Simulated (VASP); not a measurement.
# NaFeO3 (Pm-3m) in VASP: notebook

NaFeO3 is run at these levels: PBEsol+U; tasks: single point.

Everything below comes from runs of VASP 6.6.1. Logs are shortened: lines on timing, memory, paths and dates and some standing lists are left out, and cuts for length are marked.

### 1 The cell of the first run

The structure is cubic, space group Pm-3m (No. 221). Conventional cell: a = 3.830 Å, b = 3.830 Å, c = 3.830 Å, α = 90.00°, β = 90.00°, γ = 90.00°. Within 3.6 Å of Na (site symmetry m-3m) lie 12 O at 2.71 Å and 8 Fe at 3.32 Å. Within 2.5 Å of Fe (site symmetry m-3m) lie 6 O at 1.92 Å. O (site symmetry 4/mmm) has 2 Fe at 1.92 Å within 2.5 Å.

### 2 Single point, PBEsol+U, collinear spin, ferromagnetic start

INCAR reads:

```
SYSTEM = NaFeO3
ALGO = Normal
EDIFF = 1E-6
ENCUT = 520
GGA = PS
ISIF = 2
ISMEAR = -1
ISPIN = 2
LASPH = .True.
LCHARG = .False.
LDAU = .True.
LDAUJ = 0 0 0
LDAUL = -1 2 -1
LDAUPRINT = 1
LDAUTYPE = 2
LDAUU = 0 1 0
LMAXMIX = 4
LORBIT = 11
LREAL = .False.
LWAVE = .False.
MAGMOM = 0 3.5 0 0 0
NBANDS = 28
NELM = 150
PREC = Accurate
SIGMA = 0.1
```

KPOINTS reads:

```
k-points
0
Gamma
  7 7 7
  0 0 0
```

POSCAR reads:

```
NaFeO3
1.0
    3.8304810000      0.0000000000      0.0000000000
    0.0000000000      3.8304810000      0.0000000000
    0.0000000000      0.0000000000      3.8304810000
Na Fe O
1 1 3
Direct
    0.0000000000      0.0000000000      0.0000000000
    0.5000000000      0.5000000000      0.5000000000
    0.5000000000      0.5000000000      0.0000000000
    0.5000000000      0.0000000000      0.5000000000
    0.0000000000      0.5000000000      0.5000000000
```

Potentials or basis: VASP PAW PBE potentials, release 64 (Na_pv, Fe, O).

Started as:

```console
$ cat potpaw_PBE.64/Na_pv/POTCAR potpaw_PBE.64/Fe/POTCAR potpaw_PBE.64/O/POTCAR > POTCAR
$ mpirun -np 1 vasp_std > vasp.out
```

OUTCAR:

```text
SYSTEM = NaFeO3
   EDIFF = 1E-6
   ENCUT = 520
   GGA = PS
   ISIF = 2
   ISMEAR = -1
   ISPIN = 2
   LASPH = .True.
   LORBIT = 11
   LREAL = .False.
   NELM = 150
   PREC = Accurate

 ion  position               nearest neighbor table
   1  0.000  0.000  0.000-
   2  0.500  0.500  0.500-   3 1.92   4 1.92   5 1.92   3 1.92   4 1.92   5 1.92
   3  0.500  0.500  0.000-   2 1.92   2 1.92
   4  0.500  0.000  0.500-   2 1.92   2 1.92
   5  0.000  0.500  0.500-   2 1.92   2 1.92

  LATTYP: Found a simple cubic cell.
 ALAT       =     3.8304810000

  Lattice vectors:

 A1 = (   3.8304810000,   0.0000000000,   0.0000000000)
 A2 = (   0.0000000000,   3.8304810000,   0.0000000000)
 A3 = (   0.0000000000,   0.0000000000,   3.8304810000)

Analysis of symmetry for initial positions (statically):
=====================================================================
 Subroutine PRICEL returns:
 Original cell was already a primitive cell.

 Routine SETGRP: Setting up the symmetry group for a
 simple cubic supercell.

 Subroutine GETGRP returns: Found 48 space group operations
 (whereof 48 operations were pure point group operations)
 out of a pool of 48 trial point group operations.

The static configuration has the point symmetry O_h .

Analysis of symmetry for dynamics (positions and initial velocities):
=====================================================================
 Subroutine PRICEL returns:
 Original cell was already a primitive cell.

 Routine SETGRP: Setting up the symmetry group for a
 simple cubic supercell.

 Subroutine GETGRP returns: Found 48 space group operations
 (whereof 48 operations were pure point group operations)
 out of a pool of 48 trial point group operations.

The dynamic configuration has the point symmetry O_h .

Analysis of structural, dynamic, and magnetic symmetry:
=====================================================================
 Subroutine PRICEL returns:
 Original cell was already a primitive cell.

 Routine SETGRP: Setting up the symmetry group for a
 simple cubic supercell.

 Subroutine GETGRP returns: Found 48 space group operations
 (whereof 48 operations were pure point group operations)
 out of a pool of 48 trial point group operations.

The overall configuration has the point symmetry O_h .

 Subroutine INISYM returns: Found 48 space group operations
 (whereof 48 operations are pure point group operations),
 and found     1 'primitive' translations

----------------------------------------------------------------------------------------

                                     Primitive cell

  volume of cell :      56.2031

  direct lattice vectors                    reciprocal lattice vectors
     3.830481000  0.000000000  0.000000000     0.261063819  0.000000000  0.000000000
     0.000000000  3.830481000  0.000000000     0.000000000  0.261063819  0.000000000
     0.000000000  0.000000000  3.830481000     0.000000000  0.000000000  0.261063819

  length of vectors
     3.830481000  3.830481000  3.830481000     0.261063819  0.261063819  0.261063819

  position of ions in fractional coordinates (direct lattice)
     0.000000000  0.000000000  0.000000000
     0.500000000  0.500000000  0.500000000
     0.500000000  0.500000000  0.000000000
     0.500000000  0.000000000  0.500000000
     0.000000000  0.500000000  0.500000000

  ion indices of the primitive-cell ions
   primitive index   ion index
                 1           1
                 2           2
                 3           3
                 4           4
                 5           5

[... 84 lines left out ...]
   IMIX   =      4    mixing-type and parameters
     AMIX     =   0.40;   BMIX     =  1.00
     AMIX_MAG =   1.60;   BMIX_MAG =  1.00
  volume/ion in A,a.u.               =      11.24        75.86
  Fermi-wavevector in a.u.,A,eV,Ry     =   1.370859  2.590548 25.568814  1.879255
  Thomas-Fermi vector in A             =   2.496608
   LORBIT       =     11    0 simple, 1 ext, 2 COOP (PROOUT), +10 PAW based schemes
 LDA+U is selected, type is set to LDAUTYPE =  2
   angular momentum for each species LDAUL =    -1    2   -1
   U (eV)           for each species LDAUU =   0.0  1.0  0.0
   J (eV)           for each species LDAUJ =   0.0  0.0  0.0
   GGA     = PS    functional components
   LHFCALC =     F    Hartree Fock is set to
   AEXX    =    0.0000 exact exchange contribution
   IVDW    =     0    specifies the selected vdW correction
   LEPSILON=     F    determine dielectric tensor
   LRPA    =     F    only Hartree local field effects (RPA)
 spin polarized calculation
  energy-cutoff  :      520.00
  volume of cell :       56.20
 maximum number of plane-waves:      1524
   NGX = 15   NGY = 15   NGZ = 15

atom =   2  type =  2  l = 2

 onsite density matrix

spin component  1

  0.9777  0.0000 -0.0000  0.0000 -0.0000
  0.0000  0.9777 -0.0000  0.0000 -0.0000
 -0.0000 -0.0000  0.7436 -0.0000 -0.0000
  0.0000  0.0000 -0.0000  0.9777  0.0000
 -0.0000 -0.0000 -0.0000  0.0000  0.7436

spin component  2

  0.2856 -0.0000  0.0000 -0.0000  0.0000
 -0.0000  0.2856  0.0000 -0.0000  0.0000
  0.0000  0.0000  0.3736  0.0000  0.0000
 -0.0000 -0.0000  0.0000  0.2856 -0.0000
  0.0000  0.0000  0.0000 -0.0000  0.3736

 occupancies and eigenvectors

  o =  0.2856  v =  0.0000  0.0000  0.0000  0.0000  0.0000  1.0000  0.0000  0.0000  0.0000  0.0000      0.0000  0.0000  0.0000  0.0000  0.0000  0.0000  0.0000  0.0000  0.0000  0.0000
  o =  0.2856  v =  0.0000  0.0000  0.0000  0.0000  0.0000  0.0000  0.0150 -0.0000  0.9999  0.0000      0.0000  0.0000  0.0000  0.0000  0.0000  0.0000  0.0000  0.0000  0.0000  0.0000
  o =  0.2856  v =  0.0000  0.0000  0.0000  0.0000  0.0000  0.0000 -0.9999  0.0000  0.0150  0.0000      0.0000  0.0000  0.0000  0.0000  0.0000  0.0000  0.0000  0.0000  0.0000  0.0000
  o =  0.3736  v =  0.0000  0.0000  0.0000  0.0000  0.0000  0.0000 -0.0000 -0.9999 -0.0000  0.0136      0.0000  0.0000  0.0000  0.0000  0.0000  0.0000  0.0000  0.0000  0.0000  0.0000
  o =  0.3736  v =  0.0000  0.0000  0.0000  0.0000  0.0000  0.0000  0.0000  0.0136 -0.0000  0.9999      0.0000  0.0000  0.0000  0.0000  0.0000  0.0000  0.0000  0.0000  0.0000  0.0000
  o =  0.7436  v =  0.0000  0.0000  0.0506 -0.0000  0.9987  0.0000  0.0000  0.0000  0.0000  0.0000      0.0000  0.0000  0.0000  0.0000  0.0000  0.0000  0.0000  0.0000  0.0000  0.0000
  o =  0.7436  v =  0.0000  0.0000  0.9987  0.0000 -0.0506  0.0000  0.0000  0.0000  0.0000  0.0000      0.0000  0.0000  0.0000  0.0000  0.0000  0.0000  0.0000  0.0000  0.0000  0.0000
  o =  0.9777  v =  0.0000  0.9936 -0.0000 -0.1126  0.0000  0.0000  0.0000  0.0000  0.0000  0.0000      0.0000  0.0000  0.0000  0.0000  0.0000  0.0000  0.0000  0.0000  0.0000  0.0000
  o =  0.9777  v =  1.0000  0.0000  0.0000  0.0000  0.0000  0.0000  0.0000  0.0000  0.0000  0.0000      0.0000  0.0000  0.0000  0.0000  0.0000  0.0000  0.0000  0.0000  0.0000  0.0000
  o =  0.9777  v =  0.0000 -0.1126  0.0000 -0.9936  0.0000  0.0000  0.0000  0.0000  0.0000  0.0000      0.0000  0.0000  0.0000  0.0000  0.0000  0.0000  0.0000  0.0000  0.0000  0.0000

 number of electron      32.9999976 magnetization       4.2423856

 Free energy of the ion-electron system (eV)
  ---------------------------------------------------
  ext. energy  EPLUGINS =         0.00000000
  ---------------------------------------------------
  free energy    TOTEN  =       -30.83396945 eV

  energy without entropy =      -30.75982680  energy(sigma->0) =      -30.79689812

 E-fermi :   1.3178     XC(G=0): -10.6188

 val. band max:        1.3069926012   @ k =   0.2857   0.2857   0.1429
 cond. band min:       1.3589645457   @ k =   0.4286   0.4286   0.2857
 fundamental gap:      0.0519719445
 Fermi energy:         1.3177644834

 spin component 1

 k-point     1 :       0.0000    0.0000    0.0000
  band No.  band energies     occupation
      1     -19.8977      1.00000
      2     -19.8977      1.00000
      3     -19.8977      1.00000
      4     -17.0791      1.00000
      5     -15.5847      1.00000
      6     -15.5847      1.00000
[... 609 lines left out ...]
     27      14.7158      0.00000
     28      17.2409      0.00000
 Fermi energy:         1.3177644834

 spin component 2

 k-point     1 :       0.0000    0.0000    0.0000
  band No.  band energies     occupation
      1     -19.8972      1.00000
      2     -19.8972      1.00000
      3     -19.8972      1.00000
      4     -16.4287      1.00000
      5     -14.8082      1.00000
      6     -14.8082      1.00000
[... 609 lines left out ...]
     27      15.1481      0.00000
     28      17.8474      0.00000

------------------------ aborting loop because EDIFF is reached ----------------------------------------

  FORCE on cell =-STRESS in cart. coord.  units (eV):
  Direction    XX          YY          ZZ          XY          YZ          ZX
  --------------------------------------------------------------------------------------
  -------------------------------------------------------------------------------------
  Total       -4.4152660     -4.4152660     -4.4152660      0.0000000      0.0000000     -0.0000000
  in kB     -125.8657344   -125.8657344   -125.8657344      0.0000000      0.0000000     -0.0000000
  external PRESSURE =    -125.8657344 kB  Pullay stress =       0.0000000 kB

 VOLUME and BASIS-vectors are now :
 -----------------------------------------------------------------------------
  energy-cutoff  :      520.00
  volume of cell :       56.20
      direct lattice vectors                 reciprocal lattice vectors
     3.830481000  0.000000000  0.000000000     0.261063819  0.000000000  0.000000000
     0.000000000  3.830481000  0.000000000     0.000000000  0.261063819  0.000000000
     0.000000000  0.000000000  3.830481000     0.000000000  0.000000000  0.261063819

 POSITION                                       TOTAL-FORCE (eV/Angst)
 -----------------------------------------------------------------------------------
      0.00000      0.00000      0.00000         0.000000      0.000000      0.000000
      1.91524      1.91524      1.91524         0.000000      0.000000      0.000000
      1.91524      1.91524      0.00000         0.000000      0.000000      0.000000
      1.91524      0.00000      1.91524         0.000000      0.000000      0.000000
      0.00000      1.91524      1.91524         0.000000      0.000000      0.000000
 -----------------------------------------------------------------------------------
    total drift:                                0.000000      0.000000      0.000000

  FREE ENERGIE OF THE ION-ELECTRON SYSTEM (eV)
  ---------------------------------------------------
  free  energy   TOTEN  =       -30.8339694484 eV

  energy  without entropy=      -30.7598268002  energy(sigma->0) =      -30.79689812

 total charge

# of ion       s       p       d       tot
------------------------------------------
    1        0.033   5.976   0.000   6.009
    2        0.423   0.682   5.994   7.098
    3        1.574   3.311   0.000   4.886
    4        1.574   3.311   0.000   4.886
    5        1.574   3.311   0.000   4.886
--------------------------------------------------
tot          5.179  16.592   5.994  27.764

 magnetization (x)

# of ion       s       p       d       tot
------------------------------------------
    1        0.000   0.000   0.000   0.000
    2        0.008   0.000   2.818   2.826
    3        0.012   0.361   0.000   0.373
    4        0.012   0.361   0.000   0.373
    5        0.012   0.361   0.000   0.373
--------------------------------------------------
tot          0.045   1.084   2.818   3.947
```

Run time: 2.3 min. Hardware: 1 thread of AMD EPYC 7R13, shared host; peak memory 0.17 GiB.

Results:

```yaml
Free_energy: -30.8340 eV
Pressure: -12.6 GPa
Net_moment: 4.24 μB per cell
Site_moments: Na +0.00; Fe +2.83; O +0.37 μB
Valence_electrons_inside_the_program's_atomic_spheres: Na 6.01; Fe 7.10; O 4.89
```

Eigenvalues of the final occupation matrices:
```
    site  spin  trace               eigenvalues
site 2 d     1   4.42  0.74 0.74 0.98 0.98 0.98
site 2 d     2   1.60  0.29 0.29 0.29 0.37 0.37
```

Caveat: the cell stands under tension; the PAW data sets were made with another functional, which shifts forces and pressure a little; a cell with one magnetic atom can't hold antiferromagnetic order, which such compounds often take. The state reached can hang on the start; a lower one may exist.

[end of part 1 of 2]
